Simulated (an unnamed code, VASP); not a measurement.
**Cross-check of H4C between VASP and the unnamed code**

Aim: how closely do two programs agree when they are given the same cell, functional and k mesh? The cell is taken from a series of runs on this material, whose earlier steps may have relaxed, scaled, displaced or heated it; both programs get it as it stands.

Program: the unnamed code. Level of theory: plane waves, with VASP 6.6.1 beside it; LDA. Results are calculated unless marked as measured.

## (1) The starting structure

The structure is cubic, space group I-43m (No. 217). The conventional cell has a = 4.252 Å, b = 4.252 Å, c = 4.252 Å, α = 90.00°, β = 90.00°, γ = 90.00°. H has 1 C at 1.10 Å nearest. C has 4 H at 1.10 Å nearest. Farther neighbours are not listed.

## (2) VASP: zone-centre phonons, LDA

Second derivatives magnify differences that forces hide, and they need a tight electronic threshold.

Lines of VASP's logs that name or quote its potential files are left out.

INCAR

```
SYSTEM = H4C
PREC = Accurate
ENCUT = 600
EDIFF = 1E-08
NELM = 120
ISMEAR = 0
SIGMA = 0.01
LREAL = .FALSE.
ALGO = Normal
GGA = PW92
NBANDS = 10
LORBIT = 11
LWAVE = .FALSE.
LCHARG = .FALSE.
ISIF = 2
IBRION = 8
LEPSILON = .TRUE.
LASPH = .TRUE.
GGA_COMPAT = .FALSE.
EFERMI = MIDGAP
KPAR = 2
```

POSCAR

```
H4C
1.0
   -2.1259784733      2.1259784733      2.1259784733
    2.1259784733     -2.1259784733      2.1259784733
    2.1259784733      2.1259784733     -2.1259784733
H C
4 1
Direct
    0.0000000000      0.0000000000      0.7012275935
    0.7012275935      0.0000000000      0.0000000000
    0.0000000000      0.7012275935      0.0000000000
    0.2987724065      0.2987724065      0.2987724065
    0.0000000000      0.0000000000      0.0000000000
```

KPOINTS

```
Automatic mesh
0
Gamma
8 8 8
0 0 0
```

The projector-augmented-wave data sets are H and C (LDA family, release 64).

Started as:

```
$ mpirun -np 2 vasp_std
```

Numbers of over 12 decimals in the logs are rounded to 6 here.

The log of the run:

```text
[banner, memory and clock lines left out]
running    2 mpi-ranks, on    1 nodes
 distrk:  each k-point on    1 cores,    2 groups
 distr:  one band on    1 cores,    1 groups

 POSCAR found type information on POSCAR H C
 POSCAR found :  2 types and       5 ions
|                                                                             |
|               ----> ADVICE to this user running VASP <----                  |
|                                                                             |
|     You enforced a specific xc type in the INCAR file but a different       |
|     [... a line on the potential file left out ...]
|     I HOPE YOU KNOW WHAT YOU ARE DOING!                                     |
|                                                                             |

 LDA part: xc-table for (Slater(with rela. corr.)+PW92), standard interpolation
 POSCAR, INCAR and KPOINTS ok, starting setup
 FFT: planning ... GRIDC
 FFT: planning ... GRID_SOFT
 FFT: planning ... GRID
 WAVECAR not read
 entering main loop
       N       E                     dE             d eps       ncg     rms          rms(c)
DAV:   1     0.237366808845E+01    0.23737E+01   -0.38595E+03   580   0.750E+02
DAV:   2    -0.266684436435E+02   -0.29042E+02   -0.28053E+02   752   0.114E+02
DAV:   3    -0.283053381169E+02   -0.16369E+01   -0.16346E+01   712   0.270E+01
DAV:   4    -0.283183294614E+02   -0.12991E-01   -0.12990E-01   722   0.282E+00
DAV:   5    -0.283184279322E+02   -0.98471E-04   -0.98470E-04   720   0.214E-01    0.887E+00
DAV:   6    -0.253856102774E+02    0.29328E+01   -0.91591E+00   606   0.145E+01    0.412E+00
DAV:   7    -0.250855316352E+02    0.30008E+00   -0.71479E-01   674   0.492E+00    0.219E+00
DAV:   8    -0.250180618975E+02    0.67470E-01   -0.99918E-02   646   0.201E+00    0.210E-01
DAV:   9    -0.250182231227E+02   -0.16123E-03   -0.16340E-03   642   0.267E-01    0.127E-01
DAV:  10    -0.250185136208E+02   -0.29050E-03   -0.27398E-04   626   0.102E-01    0.203E-02
DAV:  11    -0.250185097213E+02    0.38996E-05   -0.29866E-05   654   0.288E-02    0.561E-03
DAV:  12    -0.250185105636E+02   -0.84236E-06   -0.18761E-06   646   0.103E-02    0.152E-03
DAV:  13    -0.250185105139E+02    0.49676E-07   -0.32342E-07   708   0.270E-03    0.543E-04
DAV:  14    -0.250185105113E+02    0.26448E-08   -0.11262E-08   466   0.818E-04
   1 F= -.25018511E+02 E0= -.25018511E+02  d E =0.000000E+00
 Linear response reoptimize wavefunctions to high precision
DAV:   1    -0.250185105110E+02    0.28325E-09   -0.31135E-09   568   0.359E-04
DAV:   2    -0.250185105110E+02   -0.20464E-11   -0.63866E-11   324   0.722E-05
 Linear response G [H, r] |phi>, progress :
  Direction:   1
       N       E                     dE             d eps       ncg     rms
RMM:   1    -0.297825979776E+02   -0.29783E+02    0.29364E+01  1191   0.478E+01
RMM:   2    -0.299586657374E+02   -0.17607E+00   -0.14214E+00   940   0.958E+00
RMM:   3    -0.299719224933E+02   -0.13257E-01   -0.16509E-02   986   0.941E-01
RMM:   4    -0.299720203849E+02   -0.97892E-04   -0.33784E-04  1091   0.124E-01
RMM:   5    -0.299720200600E+02    0.32482E-06   -0.99619E-06  1059   0.166E-02
RMM:   6    -0.299720198578E+02    0.20221E-06   -0.54436E-07  1112   0.269E-03
RMM:   7    -0.299720198225E+02    0.35288E-07    0.50627E-08  1029   0.695E-04
RMM:   8    -0.299720198180E+02    0.45518E-08    0.10492E-07   859   0.364E-04
RMM:   9    -0.299720198179E+02    0.12745E-09    0.10737E-07   795   0.316E-04
RMM:  10    -0.299720198179E+02   -0.30067E-10    0.10820E-07   756   0.310E-04
RMM:  11    -0.299720198179E+02   -0.12687E-10    0.11364E-07   686   0.310E-04
RMM:  12    -0.299720198208E+02   -0.29393E-08    0.11191E-07   570   0.310E-04
 Linear response G [H, r] |phi>, progress :
  Direction:   2
       N       E                     dE             d eps       ncg     rms
RMM:   1    -0.296939032327E+02   -0.29694E+02    0.35140E+01  1247   0.481E+01
RMM:   2    -0.297338513036E+02   -0.39948E-01   -0.13917E+00   976   0.958E+00
RMM:   3    -0.297473232165E+02   -0.13472E-01   -0.18864E-02  1004   0.958E-01
RMM:   4    -0.297474372221E+02   -0.11401E-03   -0.36691E-04  1113   0.130E-01
RMM:   5    -0.297474382878E+02   -0.10657E-05   -0.12107E-05  1107   0.186E-02
RMM:   6    -0.297474382058E+02    0.81930E-07   -0.75253E-07  1174   0.315E-03
RMM:   7    -0.297474381747E+02    0.31165E-07   -0.64743E-08  1085   0.768E-04
RMM:   8    -0.297474381710E+02    0.36715E-08   -0.10831E-08   929   0.359E-04
 Linear response G [H, r] |phi>, progress :
  Direction:   3
       N       E                     dE             d eps       ncg     rms
RMM:   1    -0.301816771921E+02   -0.30182E+02    0.29689E+01  1227   0.480E+01
RMM:   2    -0.299862014743E+02    0.19548E+00   -0.14599E+00   964   0.982E+00
 Linear response to external field (no local field effect), progress :
  Direction:   1
       N       E                     dE             d eps       ncg     rms          rms(c)
RMM:   1    -0.146898937946E+00   -0.14690E+00   -0.26588E-01  1252   0.209E+00
RMM:   2    -0.148287024386E+00   -0.13881E-02   -0.14595E-03   938   0.325E-01
RMM:   3    -0.148298418455E+00   -0.11394E-04   -0.13820E-05   961   0.295E-02
RMM:   4    -0.148298486306E+00   -0.67851E-07   -0.16009E-07   982   0.319E-03
[...]
change of polarisation eV/A/(eV/A) component  3 :    -0.034    -0.072     0.294
 dielectric tensor                  component  3 :    -0.161    -0.338     2.386
 Linear response to external field, progress :
  Direction:   1
       N       E                     dE             d eps       ncg     rms          rms(c)
RMM:   1    -0.144830476055E+00   -0.14483E+00   -0.25534E-01  4257   0.208E+00
RMM:   2    -0.146232087517E+00   -0.14016E-02   -0.14262E-03  3081   0.325E-01    0.684E-01
RMM:   3    -0.134751484992E+00    0.11481E-01   -0.77558E-03  3097   0.477E-01    0.361E-01
RMM:   4    -0.139225254440E+00   -0.44738E-02   -0.83754E-03  3186   0.507E-01    0.711E-02
RMM:   5    -0.141500414981E+00   -0.22752E-02   -0.12867E-04  3169   0.782E-02    0.919E-03
RMM:   6    -0.141640912628E+00   -0.14050E-03    0.44867E-08  3251   0.106E-02    0.410E-03
RMM:   7    -0.141683706034E+00   -0.42793E-04    0.25971E-07  3253   0.318E-03    0.524E-04
RMM:   8    -0.141687512045E+00   -0.38060E-05    0.11159E-07  3305   0.785E-04    0.210E-04
RMM:   9    -0.141687882653E+00   -0.37061E-06   -0.96822E-08  3339   0.280E-04    0.325E-05
RMM:  10    -0.141687845594E+00    0.37059E-07    0.86139E-09  2580   0.565E-05    0.814E-06
 change of polarisation eV/A/(eV/A) component  1 :     0.256    -0.007    -0.007
 dielectric tensor                  component  1 :     2.203    -0.034    -0.034
 Linear response to external field, progress :
  Direction:   2
       N       E                     dE             d eps       ncg     rms          rms(c)
RMM:   1    -0.144828867559E+00   -0.14483E+00   -0.25533E-01  4261   0.208E+00
RMM:   2    -0.146232032450E+00   -0.14032E-02   -0.14254E-03  3079   0.325E-01    0.684E-01
RMM:   3    -0.134752159792E+00    0.11480E-01   -0.77721E-03  3101   0.477E-01    0.361E-01
RMM:   4    -0.139228493170E+00   -0.44763E-02   -0.84204E-03  3189   0.507E-01    0.711E-02
RMM:   5    -0.141498236525E+00   -0.22697E-02   -0.11680E-04  3172   0.782E-02    0.920E-03
RMM:   6    -0.141639992148E+00   -0.14176E-03    0.51057E-07  3245   0.106E-02    0.410E-03
RMM:   7    -0.141682829782E+00   -0.42838E-04    0.20138E-07  3263   0.318E-03    0.524E-04
RMM:   8    -0.141686648032E+00   -0.38183E-05   -0.36573E-08  3314   0.782E-04    0.208E-04
RMM:   9    -0.141687007546E+00   -0.35951E-06   -0.55235E-08  3351   0.279E-04    0.324E-05
RMM:  10    -0.141686977770E+00    0.29777E-07    0.88795E-09  2518   0.544E-05    0.902E-06
 change of polarisation eV/A/(eV/A) component  2 :     0.003     0.256    -0.036
 dielectric tensor                  component  2 :     0.014     2.203    -0.168
 Linear response to external field, progress :
  Direction:   3
       N       E                     dE             d eps       ncg     rms          rms(c)
RMM:   1    -0.144830043422E+00   -0.14483E+00   -0.25534E-01  4264   0.208E+00
RMM:   2    -0.146232023844E+00   -0.14020E-02   -0.14259E-03  3079   0.325E-01    0.684E-01
RMM:   3    -0.134751528258E+00    0.11480E-01   -0.77679E-03  3099   0.477E-01    0.361E-01
RMM:   4    -0.139226724427E+00   -0.44752E-02   -0.84047E-03  3187   0.507E-01    0.711E-02
RMM:   5    -0.141497216464E+00   -0.22705E-02   -0.10621E-04  3174   0.782E-02    0.920E-03
RMM:   6    -0.141639957696E+00   -0.14274E-03    0.68249E-07  3254   0.106E-02    0.410E-03
RMM:   7    -0.141682797327E+00   -0.42840E-04    0.53354E-07  3261   0.318E-03    0.524E-04
RMM:   8    -0.141686641860E+00   -0.38445E-05    0.16826E-08  3306   0.781E-04    0.207E-04
RMM:   9    -0.141687004865E+00   -0.36300E-06   -0.29344E-08  3343   0.279E-04    0.324E-05
RMM:  10    -0.141686977677E+00    0.27188E-07    0.15157E-08  2513   0.543E-05    0.905E-06
 change of polarisation eV/A/(eV/A) component  3 :    -0.004    -0.021     0.256
 dielectric tensor                  component  3 :    -0.019    -0.099     2.203
 Linear response DOF=           2
 Linear response progress:
  Degree of freedom:   1/  2
       N       E                     dE             d eps       ncg     rms          rms(c)
RMM:   1    -0.168141959074E-01   -0.16814E-01    0.46579E-03  6604   0.876E-01
RMM:   2    -0.163773164827E-01    0.43688E-03   -0.51790E-04  4717   0.202E-01    0.155E-01
RMM:   3    -0.163878537111E-01   -0.10537E-04   -0.58800E-04  4845   0.118E-01    0.795E-02
RMM:   4    -0.166632392001E-01   -0.27539E-03   -0.14752E-04  4974   0.493E-02    0.308E-02
RMM:   5    -0.168646724889E-01   -0.20143E-03   -0.19699E-05  5043   0.193E-02    0.335E-03
RMM:   6    -0.168749686935E-01   -0.10296E-04   -0.64195E-06  5085   0.401E-03    0.558E-04
RMM:   7    -0.168750627700E-01   -0.94076E-07    0.22719E-07  5282   0.599E-04    0.267E-04
RMM:   8    -0.168737488621E-01    0.13139E-05    0.32484E-07  5070   0.281E-04    0.370E-05
RMM:   9    -0.168738538993E-01   -0.10504E-06   -0.42871E-09  5419   0.481E-05    0.128E-05
RMM:  10    -0.168737607908E-01    0.93108E-07   -0.14096E-08  5451   0.167E-05    0.236E-06
RMM:  11    -0.168737588951E-01    0.18957E-08   -0.35154E-09  5396   0.797E-06    0.984E-07
 first order change of Fermi-energy  -0.13819E+01
 force on displaced ion       1 direction 1 : -12.972  -9.244   9.244
 Born effective charge ion    1 direction 1 :   0.065  -0.038   0.038
 Linear response progress:
  Degree of freedom:   2/  2
       N       E                     dE             d eps       ncg     rms          rms(c)
RMM:   1    -0.128392868459E+00   -0.12839E+00    0.13890E-01  3710   0.247E+00
RMM:   2    -0.125669945703E+00    0.27229E-02   -0.34738E-03  2936   0.457E-01    0.238E-01
RMM:   3    -0.125307317465E+00    0.36263E-03   -0.96274E-04  3022   0.187E-01    0.119E-01
RMM:   4    -0.126047126340E+00   -0.73981E-03   -0.71287E-04  2924   0.157E-01    0.165E-02
RMM:   5    -0.125974163596E+00    0.72963E-04   -0.69975E-06  3135   0.237E-02    0.187E-03
RMM:   6    -0.125979980995E+00   -0.58174E-05    0.74094E-08  3218   0.255E-03    0.534E-04
RMM:   7    -0.125979695766E+00    0.28523E-06   -0.31355E-07  3190   0.754E-04    0.123E-04
RMM:   8    -0.125980921268E+00   -0.12255E-05    0.16323E-08  3154   0.167E-04    0.510E-05
RMM:   9    -0.125980871228E+00    0.50040E-07    0.85756E-09  3278   0.656E-05    0.568E-06
RMM:  10    -0.125980870269E+00    0.95859E-09    0.26666E-09  3317   0.210E-05    0.326E-06
 first order change of Fermi-energy   0.43776E+00
 force on displaced ion       5 direction 1 : -48.526  -0.000   0.000
 Born effective charge ion    5 direction 1 :  -0.261   0.000   0.000
 Born effective charges drift removed
 Linear response finished
```

Hardware: 2 MPI ranks of Intel Xeon Platinum 8375C at 2.90GHz (Ice Lake), shared host.

[end of part 1 of 3]

[Lines on the potential files, build, host, timing and source positions are cut from VASP's logs without a mark.]

[Logs are printed without paths, hosts, clocks, repeated set-up lines and the standing remarks that a program may print on its own settings, such as how far it seeks lower states.]

[Hosts, paths, dates, database ids (printed as entryN), source tags and the programs' standing remarks are cut or masked in the printed files.]

[VASP runs that did not converge can be left out without a line of their own.]
